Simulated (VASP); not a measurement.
# Si30As (a cell with a defect) in VASP: a series of runs

Si30As (a cell with a defect) is run at these levels: PBE; tasks: single point.

Program: VASP 6.6.1. These are calculated values, not measurements. Logs are shortened: lines on timing, memory, paths and dates and some standing lists are left out, and cuts for length are marked.

## (1) The cell of the first run

The cell holds a defect, 31 atoms: a = 9.474 Å, b = 9.474 Å, c = 9.474 Å, α = 109.47°, β = 109.47°, γ = 109.47°.

## (2) Single point, PBE, collinear spin

File INCAR:

```
SYSTEM = Si30As
ALGO = Normal
EDIFF = 1E-6
ENCUT = 400
GGA = PE
GGA_COMPAT = .FALSE.
ISIF = 2
ISMEAR = -1
ISPIN = 2
LASPH = .TRUE.
LCHARG = .FALSE.
LORBIT = 11
LREAL = Auto
LWAVE = .FALSE.
MAGMOM = 0.01 0.01 0.01 0.01 0 0.02 0.02 0.01 0.01 0.01 0 0 0 0 0 0.01 -0.02 0.01 0 0.02 0.02 0.1 0.11 0 0.01 0 0 0.01 0.01 0.01 0.01
NBANDS = 88
NELM = 200
NUPDOWN = 1.0
PREC = Accurate
SIGMA = 0.01
```

File KPOINTS:

```
k-points
0
G
  1 1 1
  0 0 0
```

File POSCAR:

```
Si30As
1.0
   -5.4700139511      5.4700139511      5.4700139511
    5.4700139511     -5.4700139511      5.4700139511
    5.4700139511      5.4700139511     -5.4700139511
Si As
30 1
Direct
    0.0026151965      0.0053520907      0.2535090807
    0.0030276827      0.2532069301      0.0066759374
    0.0002271566      0.4979668980      0.7487804018
    0.0002308486      0.7480920017      0.4986455651
    0.2500414762     -0.0007551942     -0.0004438010
    0.2491524918      0.2486210322      0.7505851319
    0.2493926996      0.7503501673      0.2492085146
    0.4953955000     -0.0076135390      0.7446220393
    0.5022474981      0.2526463921      0.5002268365
    0.5026229348      0.4997991485      0.2533110537
    0.4945867501      0.7433269484     -0.0081742636
    0.7493484061     -0.0009924953      0.4995815805
    0.7476225120      0.2490249668      0.2496498031
    0.7494703883      0.4992403587     -0.0005661614
    0.7525866289      0.7470746312      0.7474844456
   -0.0002542836     -0.0011789809      0.5003513352
    0.0008960253      0.2574885614      0.2586953343
   -0.0000243248      0.4998560249     -0.0002310043
    0.0019126485      0.7485029039      0.7491516791
    0.2511660001      0.0028371883      0.2507598296
    0.2513386017      0.2506279264      0.0034190279
    0.2425670686      0.4912163014      0.7400824430
    0.2435869505      0.7418863820      0.4926422414
    0.4978190943     -0.0040068653     -0.0034247533
    0.4983583888      0.2479892333      0.7478415323
    0.4983234430      0.7471367341      0.2481356051
    0.7493454380     -0.0025279085      0.7505313358
    0.7491829469      0.2493025455      0.5000548566
    0.7494023977      0.4994175074      0.2496435010
    0.7490472608      0.7498345390     -0.0023166391
    0.4783542493      0.5011504129      0.5016269419
```

Potentials or basis: VASP PAW PBE potentials, release 64 (Si, As).

Launch:

```
$ cat potpaw_PBE.64/Si/POTCAR potpaw_PBE.64/As/POTCAR > POTCAR
$ mpirun -np 1 vasp_gam > vasp.out
```

OUTCAR:

```text
SYSTEM = Si30As
   EDIFF = 1E-6
   ENCUT = 400
   GGA = PE
   ISIF = 2
   ISMEAR = -1
   ISPIN = 2
   LASPH = .TRUE.
   LORBIT = 11
   LREAL = Auto
   NELM = 200
   NUPDOWN = 1.0
   PREC = Accurate

 ion  position               nearest neighbor table
   1  0.003  0.005  0.254-  16 2.37  20 2.37  17 2.38  30 2.42
   2  0.003  0.253  0.007-  18 2.37  21 2.37  17 2.38  27 2.42
   3  0.000  0.498  0.749-  22 2.35  28 2.36  19 2.37  18 2.37
   4  0.000  0.748  0.499-  23 2.34  29 2.36  19 2.37  16 2.37
   5  0.250  0.999  1.000-  20 2.37  21 2.37  19 2.37  24 2.37
   6  0.249  0.249  0.751-  22 2.35  16 2.37  25 2.37  21 2.38
[... 8 lines left out ...]
  15  0.753  0.747  0.747-  19 2.35  30 2.37  27 2.37  31 2.43
  16  1.000  0.999  0.500-   6 2.37   1 2.37  12 2.37   4 2.37
  17  0.001  0.257  0.259-  13 2.35   1 2.38   2 2.38
  18  1.000  0.500  1.000-   7 2.37   2 2.37  14 2.37   3 2.37
  19  0.002  0.749  0.749-  15 2.35   5 2.37   4 2.37   3 2.37
  20  0.251  0.003  0.251-   5 2.37   9 2.37   1 2.37   7 2.38
  21  0.251  0.251  0.003-   5 2.37  10 2.37   2 2.37   6 2.38
  22  0.243  0.491  0.740-   3 2.35   6 2.35  11 2.39
  23  0.244  0.742  0.493-   4 2.34   7 2.35   8 2.38
  24  0.498  0.996  0.997-   5 2.37   8 2.37  11 2.37  13 2.39
  25  0.498  0.248  0.748-   6 2.37   9 2.37  14 2.38   8 2.40
  26  0.498  0.747  0.248-   7 2.37  10 2.37  12 2.38  11 2.40
  27  0.749  0.997  0.751-   8 2.37  15 2.37  12 2.38   2 2.42
  28  0.749  0.249  0.500-   9 2.35   3 2.36  13 2.37  12 2.37
  29  0.749  0.499  0.250-  10 2.35   4 2.36  13 2.37  14 2.37
  30  0.749  0.750  0.998-  11 2.37  15 2.37  14 2.38   1 2.42
  31  0.478  0.501  0.502-  15 2.43  10 2.44   9 2.44

  LATTYP: Found a body centered cubic cell.
 ALAT       =    10.9400279022

  Lattice vectors:

 A1 = (  -5.4700139511,   5.4700139511,   5.4700139511)
 A2 = (   5.4700139511,  -5.4700139511,   5.4700139511)
 A3 = (   5.4700139511,   5.4700139511,  -5.4700139511)

Analysis of symmetry for initial positions (statically):
=====================================================================
 Subroutine PRICEL returns:
 Original cell was already a primitive cell.

 Routine SETGRP: Setting up the symmetry group for a
 body centered cubic supercell.

 Subroutine GETGRP returns: Found  1 space group operations
 (whereof  1 operations were pure point group operations)
 out of a pool of 48 trial point group operations.

The static configuration has the point symmetry C_1 .

Analysis of symmetry for dynamics (positions and initial velocities):
=====================================================================
 Subroutine PRICEL returns:
 Original cell was already a primitive cell.

 Routine SETGRP: Setting up the symmetry group for a
 body centered cubic supercell.

 Subroutine GETGRP returns: Found  1 space group operations
 (whereof  1 operations were pure point group operations)
 out of a pool of 48 trial point group operations.

The dynamic configuration has the point symmetry C_1 .

Analysis of structural, dynamic, and magnetic symmetry:
=====================================================================
 Subroutine PRICEL returns:
 Original cell was already a primitive cell.

 Routine SETGRP: Setting up the symmetry group for a
 body centered cubic supercell.

 Subroutine GETGRP returns: Found  1 space group operations
 (whereof  1 operations were pure point group operations)
 out of a pool of 48 trial point group operations.

The overall configuration has the point symmetry C_1 .

 Subroutine INISYM returns: Found  1 space group operations
 (whereof  1 operations are pure point group operations),
 and found     1 'primitive' translations

----------------------------------------------------------------------------------------

                                     Primitive cell

  volume of cell :     654.6743

  direct lattice vectors                    reciprocal lattice vectors
    -5.470013951  5.470013951  5.470013951     0.000000000  0.091407445  0.091407445
     5.470013951 -5.470013951  5.470013951     0.091407445  0.000000000  0.091407445
     5.470013951  5.470013951 -5.470013951     0.091407445  0.091407445  0.000000000

  length of vectors
     9.474342081  9.474342081  9.474342081     0.129269649  0.129269649  0.129269649

  position of ions in fractional coordinates (direct lattice)
     0.002615197  0.005352091  0.253509081
     0.003027683  0.253206930  0.006675937
     0.000227157  0.497966898  0.748780402
     0.000230849  0.748092002  0.498645565
     0.250041476  0.999244806  0.999556199
     0.249152492  0.248621032  0.750585132
[... 23 lines left out ...]
     0.749047261  0.749834539  0.997683361
     0.478354249  0.501150413  0.501626942

  ion indices of the primitive-cell ions
   primitive index   ion index
                 1           1
                 2           2
                 3           3
                 4           4
                 5           5
                 6           6
[... 23 lines left out ...]
                30          30
                31          31

----------------------------------------------------------------------------------------

 KPOINTS: k-points

Automatic generation of k-mesh.
 Grid dimensions read from file:
 generate k-points for:    1    1    1

 Generating k-lattice:

  Cartesian coordinates                     Fractional coordinates (reciprocal lattice)
     0.000000000  0.091407445  0.091407445     1.000000000  0.000000000  0.000000000
     0.091407445  0.000000000  0.091407445     0.000000000  1.000000000  0.000000000
     0.091407445  0.091407445  0.000000000     0.000000000  0.000000000  1.000000000

  Length of vectors
     0.129269649  0.129269649  0.129269649

  Shift w.r.t. Gamma in fractional coordinates (k-lattice)
     0.000000000  0.000000000  0.000000000

 Subroutine IBZKPT returns following result:
 ===========================================

 Found      1 irreducible k-points:

 Following reciprocal coordinates:
            Coordinates               Weight
  0.000000  0.000000  0.000000      1.000000
   k-points           NKPTS =      1   k-points in BZ     NKDIM =      1   number of bands    NBANDS=     88
   number of dos      NEDOS =    301   number of ions     NIONS =     31
   total plane-waves  NPLWV = 262144
   dimension x,y,z NGX =    64 NGY =   64 NGZ =   64
   dimension x,y,z NGXF=   128 NGYF=  128 NGZF=  128
   ions per type =              30   1
   NGX,Y,Z   is equivalent  to a cutoff of  11.23, 11.23, 11.23 a.u.
   NGXF,Y,Z  is equivalent  to a cutoff of  22.46, 22.46, 22.46 a.u.
 SYSTEM =  Si30As
   PREC   = accura    normal or accurate (medium, high low for compatibility)
   ISTART =      0    job   : 0-new  1-cont  2-samecut
   ICHARG =      2    charge: 1-file 2-atom 10-const
   ISPIN  =      2    spin polarized calculation?
   LNONCOLLINEAR =      F non collinear calculations
   LSORBIT =      F    spin-orbit coupling
   LASPH  =      T    aspherical Exc in radial PAW
   ENCUT  =  400.0 eV  29.40 Ry    5.42 a.u.  15.45 15.45 15.45*2*pi/ulx,y,z
   NELM   =    200;   NELMIN=  2; NELMDL= -5     # of ELM steps
   EDIFF  = 0.1E-05   stopping-criterion for ELM
   LREAL  =      T    real-space projection
   EDIFFG = 0.1E-04   stopping-criterion for IOM
   NSW    =      0    number of steps for IOM
   IBRION =     -1    ionic relax: 0-MD 1-quasi-New 2-CG
   NFREE  =      0    steps in history (QN), initial steepest desc. (CG)
   ISIF   =      2    stress and relaxation
   ISYM   =      2    0-nonsym 1-usesym 2-fastsym
   POTIM  = 0.5000    time-step for ionic-motion
   TEBEG  =    0.0;   TEEND  =   0.0 temperature during run
   PSTRESS=    0.0 pullay stress
   NELECT =     125.0000    total number of electrons
   NUPDOWN=       1.0000    fix difference up-down
   EMIN   =  10.00;   EMAX   =-10.00  energy-range for DOS
   EFERMI =   0.00;   METHOD = LEGACY
   ISMEAR =    -1;   SIGMA  =   0.01  broadening in eV -4-tet -1-fermi 0-gaus
   EFERMI_NEDOS =   21; number of points for ismear=-14 and -15
   IALGO  =     38    algorithm
   IMIX   =      4    mixing-type and parameters
     AMIX     =   0.40;   BMIX     =  1.00
     AMIX_MAG =   1.60;   BMIX_MAG =  1.00
  volume/ion in A,a.u.               =      21.12       142.51
  Fermi-wavevector in a.u.,A,eV,Ry     =   0.942692  1.781429 12.091060  0.888668
  Thomas-Fermi vector in A             =   2.070326
   LORBIT       =     11    0 simple, 1 ext, 2 COOP (PROOUT), +10 PAW based schemes
   GGA     = PE    functional components
   LHFCALC =     F    Hartree Fock is set to
   AEXX    =    0.0000 exact exchange contribution
   IVDW    =     0    specifies the selected vdW correction
   LEPSILON=     F    determine dielectric tensor
   LRPA    =     F    only Hartree local field effects (RPA)
 spin polarized calculation
  energy-cutoff  :      400.00
  volume of cell :      654.67
 maximum number of plane-waves:      5997
 NGX is ok and might be reduce to    64
   NGX = 31   NGY = 31   NGZ = 31

 number of electron     124.9999991 magnetization       0.9999973

 Free energy of the ion-electron system (eV)
  ---------------------------------------------------
  ext. energy  EPLUGINS =         0.00000000
  ---------------------------------------------------
  free energy    TOTEN  =      -161.03654071 eV

  energy without entropy =     -161.03576420  energy(sigma->0) =     -161.03615245

 E-fermi :   5.8177     XC(G=0):  -9.2134

 val. band max:        5.9026141605   @ k =   0.0000   0.0000   0.0000
 cond. band min:       6.0034429299   @ k =   0.0000   0.0000   0.0000
 fundamental gap:      0.1008287694
 Fermi energy:         5.9530284315

 spin component 1

 k-point     1 :       0.0000    0.0000    0.0000
  band No.  band energies     occupation
      1      -6.6885      1.00000
      2      -5.7913      1.00000
      3      -4.5381      1.00000
      4      -4.5358      1.00000
      5      -4.5125      1.00000
      6      -4.4937      1.00000
[... 66 lines left out ...]
     73       7.7083      0.00000
     74       7.7112      0.00000
 Fermi energy:         5.8177194528

 spin component 2

 k-point     1 :       0.0000    0.0000    0.0000
  band No.  band energies     occupation
      1      -6.6665      1.00000
      2      -5.7675      1.00000
      3      -4.5229      1.00000
      4      -4.5158      1.00000
      5      -4.4919      1.00000
      6      -4.4772      1.00000
[... 66 lines left out ...]
     73       7.7277      0.00000
     74       7.7473      0.00000
 [bands above 74 left out]

------------------------ aborting loop because EDIFF is reached ----------------------------------------

  FORCE on cell =-STRESS in cart. coord.  units (eV):
  Direction    XX          YY          ZZ          XY          YZ          ZX
  --------------------------------------------------------------------------------------
  -------------------------------------------------------------------------------------
  Total       -2.1599372     -0.7615934     -0.4487085     -4.8233755      1.3042087     -4.5233066
  in kB       -5.2859909     -1.8638392     -1.0981194    -11.8041946      3.1917759    -11.0698394
  external PRESSURE =      -2.7493165 kB  Pullay stress =       0.0000000 kB

 VOLUME and BASIS-vectors are now :
 -----------------------------------------------------------------------------
  energy-cutoff  :      400.00
  volume of cell :      654.67
      direct lattice vectors                 reciprocal lattice vectors
    -5.470013951  5.470013951  5.470013951     0.000000000  0.091407445  0.091407445
     5.470013951 -5.470013951  5.470013951     0.091407445  0.000000000  0.091407445
     5.470013951  5.470013951 -5.470013951     0.091407445  0.091407445  0.000000000

 POSITION                                       TOTAL-FORCE (eV/Angst)
 -----------------------------------------------------------------------------------
      1.40167      1.37173     -1.34312         0.069957      0.132607      0.093332
      1.40500     -1.33197      1.36509         0.080967      0.079529      0.125328
      6.81848      1.37320     -1.37071        -0.012381     -0.038564      0.118513
      6.81841     -1.36321      1.36574        -0.012191      0.101514     -0.047118
      9.56574      1.36943      1.36603        -0.082023     -0.012328     -0.021664
      4.10280      4.10862     -1.38288        -0.318608      0.179097      0.130630
[... 23 lines left out ...]
      5.46165      5.45304      2.74156         0.013630     -0.145717     -0.112650
      2.86860      2.61921      2.61400         0.254964     -0.352128     -0.365666
 -----------------------------------------------------------------------------------
    total drift:                               -0.005108     -0.003502     -0.011086

  FREE ENERGIE OF THE ION-ELECTRON SYSTEM (eV)
  ---------------------------------------------------
  free  energy   TOTEN  =      -161.0365407106 eV

  energy  without entropy=     -161.0357641973  energy(sigma->0) =     -161.03615245

 total charge

# of ion       s       p       d       tot
------------------------------------------
    1        0.742   0.923   0.000   1.665
    2        0.742   0.922   0.000   1.663
    3        0.738   0.946   0.000   1.684
    4        0.738   0.946   0.000   1.684
    5        0.741   0.937   0.000   1.678
    6        0.739   0.941   0.000   1.680
[... 23 lines left out ...]
   30        0.744   0.922   0.000   1.666
   31        1.275   1.468   0.036   2.779
--------------------------------------------------
tot         23.632  29.168   0.036  52.835

 magnetization (x)

# of ion       s       p       d       tot
------------------------------------------
    1        0.002   0.006   0.000   0.008
    2        0.002   0.005   0.000   0.007
    3        0.002   0.004   0.000   0.007
    4        0.002   0.004   0.000   0.006
    5       -0.001  -0.000   0.000  -0.001
    6        0.001   0.018   0.000   0.019
[... 23 lines left out ...]
   30        0.003   0.001   0.000   0.004
   31        0.000   0.013   0.000   0.014
--------------------------------------------------
tot          0.079   0.252   0.000   0.332
```

Wall time 5.6 min (1 thread of Intel Xeon (Emerald Rapids), shared host); peak memory 0.71 GiB.

What came out:

```
Free energy                                           : -161.0365 eV
Pressure                                              : -0.3 GPa
Largest force                                         : 0.568 eV/Å
Net moment                                            : 1.00 μB per cell
Site moments                                          : Si +0.01, -0.00, +0.02, +0.00, -0.03, +0.10 (each value once); As +0.01 μB
Valence electrons inside the program's atomic spheres : Si 1.67, 1.66, 1.68, 1.62, 1.64, 1.69 (each value once); As 2.78
```

Forces on the atoms (eV/Å):
```
Si   0.070  0.133  0.093
Si   0.081  0.080  0.125
Si  -0.012 -0.039  0.119
Si  -0.012  0.102 -0.047
Si  -0.082 -0.012 -0.022
Si  -0.319  0.179  0.131
Si  -0.321  0.114  0.203
Si  -0.017  0.211  0.095
Si  -0.008  0.167 -0.230
Si  -0.015 -0.226  0.191
Si  -0.018  0.066  0.209
Si  -0.053  0.002  0.220
Si  -0.030  0.157  0.170
Si  -0.049  0.215 -0.013
Si   0.206  0.211  0.225
Si   0.077 -0.171 -0.084
Si  -0.005  0.051  0.041
Si   0.070 -0.069 -0.184
Si  -0.100  0.036  0.032
Si   0.117 -0.129 -0.017
Si   0.123 -0.011 -0.133
Si   0.073 -0.277  0.022
Si   0.072  0.021 -0.278
Si  -0.050 -0.087 -0.104
Si   0.031 -0.118 -0.003
Si   0.031 -0.001 -0.130
Si   0.015 -0.105 -0.138
Si  -0.072  0.016 -0.028
Si  -0.073 -0.017  0.013
Si   0.014 -0.146 -0.113
As   0.255 -0.352 -0.366
```

Caveat: the k points lie up to 0.81 Å⁻¹ apart, too coarse for converged energies, forces and pressures; the total moment is fixed, so each spin has its own Fermi level and the state may be an excited one.

[end of part 1 of 2]
